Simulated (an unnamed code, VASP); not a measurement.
# ZnS: VASP beside the unnamed code, part 2 of 2

Wanted: the spread between two codes on one cell, functional and k mesh. The cell is taken from a series of runs on this material, whose earlier steps may have relaxed, scaled, displaced or heated it; both programs get it as it stands.

VASP 6.6.1 and the unnamed code.

So far: Set-up; VASP: zone-centre phonons, PBE.

### 3. The unnamed code: zone-centre phonons, PBE

Level of this step: the unnamed code beside VASP: Kohn-Sham DFT, plane waves, PBE (unnamed code).

The unnamed code runs on its PAW soft_1 files.

The same cell, functional and mesh now go to the unnamed code, which takes its cutoff from its data sets.

input.yaml reads:

```yaml
crystal:
  lattice:
    - [0.0132665622, 2.7357826017, 2.7056731082]
    - [2.7357826017, 0.0132665622, 2.7056731082]
    - [2.7490491639, 2.7490491639, 0.0]
  atoms:
    - { symbol: S, position: [-0.0008068877, -0.0008068877, 0.0008068877] }
    - { symbol: Zn, position: [0.7508068877, 0.7508068877, 0.7491931123] }
kpoints:
  mp_grid: { grid: [12, 12, 12] }
hamiltonian:
  xc: pbe
  pseudopotentials: { kind: paw, paw: { folder: soft_1 } }
scf:
  occupations: { method: fixed }
output:
  eigenvalues: true
phonons:
  method: dfpt
```

The run is started by

```bash
$ dft run input.yaml --threads 4 --pin off --max-ram 10240MiB --backend cpu --events-out ev --progress --plain --runs-dir out
```

Numbers of over 12 decimals in the logs are rounded to 6 here.

Log:

```text
zone centre: on kpoints.mp_grid the ground state, and the responses unless they are solved on pairs of k-points, stand on 476 of the mesh's 1728 k-points, reduced under 2 symmetry operations, with k and −k counted as one. Each operation leaves every solved displacement unchanged or reverses it
Engine: dft, x86_64-unknown-linux-gnu
Pseudopotentials: kind: paw
Pseudopotential: S, paw, valence charge 6, recommended cutoff 420 eV (normal), soft_1/S.paw
Pseudopotential: Zn, paw, valence charge 12, recommended cutoff 420 eV (normal), soft_1/Zn.paw
Functional definition: PBE
  parameter kappa = 0.804
  parameter beta = 0.066725
  exchange = pbe_x(kappa = kappa, mu = beta*pi^2/3)
  correlation = pbe_c(beta = beta)
Crystal: 2 atoms, lattice volume = 40.500 Å³
Basis set: ecut = 420 eV, 789 PW (Γ), exchange–correlation on 54×54×54 points (8 copies of the dense FFT grid, shifted against one another)
Bands: 13, of which v1, the nominal top of the filled ones, is band 9 counted from 1 (8 counted from 0)
Symmetry: 4 space group operations
k-points: 476 of 1728 (irreducible under 2 space group operations, time reversal used)
Non-local potential: S, projectors of the file, l = 0: 2, l = 1: 2, l = 2: 1
Non-local potential: Zn, projectors of the file, l = 0: 2, l = 1: 2, l = 2: 3, l = 3: 1
PAW form: soft (Blöchl's): semilocal exchange-correlation on the pseudo side does not see the compensation charge
PAW one-centre angular grid: S, 110 points (default); XC on 64 Gauss nodes
PAW one-centre angular grid: Zn, 590 points (default); XC on 64 Gauss nodes
Initial density: superposition of atomic densities (chi_scale 0.1, normalization cell, long waves kept (reshape's long-wave potential 0.00 eV rms))
Initial wavefunctions: pseudopotential atomic-orbital guess
Functional: x = pbe(κ = 0.804, μ = 0.219515), c = pbe(β = 0.066725)
SCF iter   1: F=—  HF=-4222.828478 eV  |F-HF|=—  |Δ(HF+E_count)|=         —  Δρ=4.12e-2  dr2=4.13e-1  ethr=3.10e-3  ⟨swp⟩=5.1  Hψ=36882  notcnv=0  defer=924
preconditioner: auto → none  [insulator: Δε(μ)=2.166 eV  Ē_g=12.436 eV  n_scr=14 (ndim 8)  ℏωp=24.8 eV  f_vac=0.000  ε∞_Penn≈5.0]
SCF iter   2: F=—  HF=-4222.746652 eV  |F-HF|=—  |Δ(HF+E_count)|=   8.18e-2  Δρ=1.42e-2  dr2=4.60e-2  ethr=2.30e-3  ⟨swp⟩=2.0  Hψ=14778  notcnv=0  defer=928
SCF iter   3: F=—  HF=-4222.738323 eV  |F-HF|=—  |Δ(HF+E_count)|=   8.33e-3  Δρ=1.03e-2  dr2=2.11e-2  ethr=2.55e-4  ⟨swp⟩=2.0  Hψ=10971  notcnv=0  defer=945
SCF iter   4: F=—  HF=-4222.735066 eV  |F-HF|=—  |Δ(HF+E_count)|=   3.26e-3  Δρ=2.38e-3  dr2=1.72e-3  ethr=1.17e-4  ⟨swp⟩=2.0  Hψ=14741  notcnv=0  defer=951
SCF iter   5: F=—  HF=-4222.734993 eV  |F-HF|=—  |Δ(HF+E_count)|=   7.27e-5  Δρ=6.20e-4  dr2=8.82e-5  ethr=9.53e-6  ⟨swp⟩=2.2  Hψ=10382  notcnv=0  defer=952
SCF iter   6: F=—  HF=-4222.735032 eV  |F-HF|=—  |Δ(HF+E_count)|=   3.88e-5  Δρ=9.10e-5  dr2=1.57e-6  ethr=4.90e-7  ⟨swp⟩=2.7  Hψ=10825  notcnv=0  defer=569
SCF iter   7: F=—  HF=-4222.735032 eV  |F-HF|=—  |Δ(HF+E_count)|=   6.78e-8  Δρ=1.07e-5  dr2=4.18e-8  ethr=8.71e-9  ⟨swp⟩=2.0  Hψ=9705  notcnv=0
SCF iter   8: F=—  HF=-4222.735032 eV  |F-HF|=—  |Δ(HF+E_count)|=   1.21e-8  Δρ=1.87e-6  dr2=1.44e-9  ethr=2.32e-10  ⟨swp⟩=2.0  Hψ=10151  notcnv=0
SCF iter   9: F=-4222.735032 eV  HF=-4222.735032 eV  |F-HF|=4.55e-11  |Δ(HF+E_count)|=  1.15e-10  Δρ=4.71e-7  dr2=5.68e-11  ethr=1.00e-12  ⟨swp⟩=9.7  Hψ=47266  notcnv=0
SCF 1 converged in 9 iterations: F = -4222.735032 eV  dr2 = 5.68e-11
  greatest PAW one-centre occupation: 0.984 electrons in one spin orbital (limit 2), on the Zn atom at site 1 (counted from 0), in its partial waves of l = 2
DFPT response loops at Γ: preconditioner auto → none (the input reference at scf.mixing.eps_inf says where Resta's filter doesn't serve); β = 0.50; Broyden in place of MSR1
SCF converged after 9 iterations
Free energy (F): -4222.735032 eV
Harris-Foulkes:  -4222.735032 eV  (|F-HF|=4.55e-11)
Internal energy: -4222.735032 eV  (E = F + TS)
E sigma→0 (E₀):  -4222.735032 eV
Fermi energy:    5.459972 eV
--- Per-component energies (eV) ---
  E_band       = 0.300689
  E_kinetic    = 252.462245
  E_local      = -2284.335053  (includes V_loc(G=0)·N_el)
  E_nonlocal   = 854.901405
  E_hartree    = 870.344893
  E_xc         = -167.040046
  E_vxc        = -133.307915  (∫ρ·V_xc dr)
  E_paw        = -2506.557054  (= ΣΔE_a)
  E_vpaw       = -430.109325  (= ΣTr[D̂ρ^β])
  E_aug_tail   = -0.000258  (compensation charges beyond the density's cutoff)
  E_ewald      = -1242.511164
  E_smearing   = -0.000000  (= −TS)
  E_closure    = -0.000000  (closes the sum)
  Σ components = -4222.735032   (vs F -4222.735032, Δ=0.00e0)
--- Band table (eV; the first three rows and the last of 476) ---
  k-point 0: bands = [... 5 lower, -0.3327, 5.3999, 5.4470, 5.4600, 7.4269, 11.7631, 11.8247, 11.8844]
  k-point 1: bands = [... 5 lower, -0.3338, 4.8352, 5.3780, 5.3809, 7.8998, 11.7069, 11.9248, 11.9970]
  k-point 2: bands = [... 5 lower, -0.3352, 3.7634, 5.2100, 5.2134, 8.5586, 11.7444, 12.2051, 12.2527]
  k-point 475: bands = [... 5 lower, -0.1156, 1.0209, 3.2229, 3.3195, 8.8526, 9.4420, 16.2832, 17.1833]
--- Phonons (Γ-DFPT): 4 representative perturbations + reference, on 476 of 1728 k-points (Σ response iterations 12) ---
  k mesh reduced under 2 symmetry operations, with k and −k counted as one. Each operation leaves every solved displacement unchanged or reverses it
  ASR residual: 2.279e-4 → 0.000e0 eV/Å²; symmetrization residual: 4.997e-6 eV/Å²
  ASR residual per site (eV/Å²): 4.89e-5 2.28e-4
  Γ frequencies (cm⁻¹): 0.00 0.00 0.00 256.85 257.42 259.97
  non-analytic LO–TO correction: not included (Born effective charges unavailable; polar crystals: no LO–TO splitting at Γ)
```

The job ended after 30 s (4 threads of Intel Xeon Platinum 8259CL at 2.50GHz (Skylake/Cascade Lake), shared host; peak memory 1 GiB).

The column dr2 measures how far the density is from self-consistency, as an energy; F and HF (Harris–Foulkes) agree once it is small.

### 4. Comparison

Known differences besides the potentials themselves: fixed occupations in the unnamed code, narrow Gaussian smearing in VASP; the cutoff is 420 eV in the unnamed code and 500 eV in VASP. Total energies have different zeros and are not compared.

Compared:

| quantity | unnamed code | VASP | difference |
| --- | --- | --- | --- |
| optical mode 1 (cm⁻¹) | 256.9 | 257.3 | -0.18 % |
| optical mode 2 (cm⁻¹) | 257.4 | 257.6 | -0.05 % |
| optical mode 3 (cm⁻¹) | 260.0 | 260.6 | -0.23 % |

Modes are paired by rising frequency, not by their patterns, so a pair may set unlike modes beside each other; they are those without the splitting of longitudinal modes.

### 5. Summary of results

```json
{"r.m.s. difference of the optical zone-centre modes, each program's sorted by frequency (zone-centre phonons, PBE)": "0.44 cm⁻¹"}
```

What this shows: The r.m.s. difference of the optical zone-centre modes, each program's sorted by frequency is 0.44 cm⁻¹ (zone-centre phonons, PBE). Such differences can come from data sets, numerical settings and the points named under the comparisons, not from the functional's error against experiment.

[Lines on the potential files, build, host, timing and source positions are cut from VASP's logs without a mark.]

[Logs are printed without paths, hosts, clocks, repeated set-up lines and the standing remarks that a program may print on its own settings, such as how far it seeks lower states.]

[Hosts, paths, dates, database ids (printed as entryN), source tags and the programs' standing remarks are cut or masked in the printed files.]

[VASP runs that did not converge can be left out without a line of their own.]
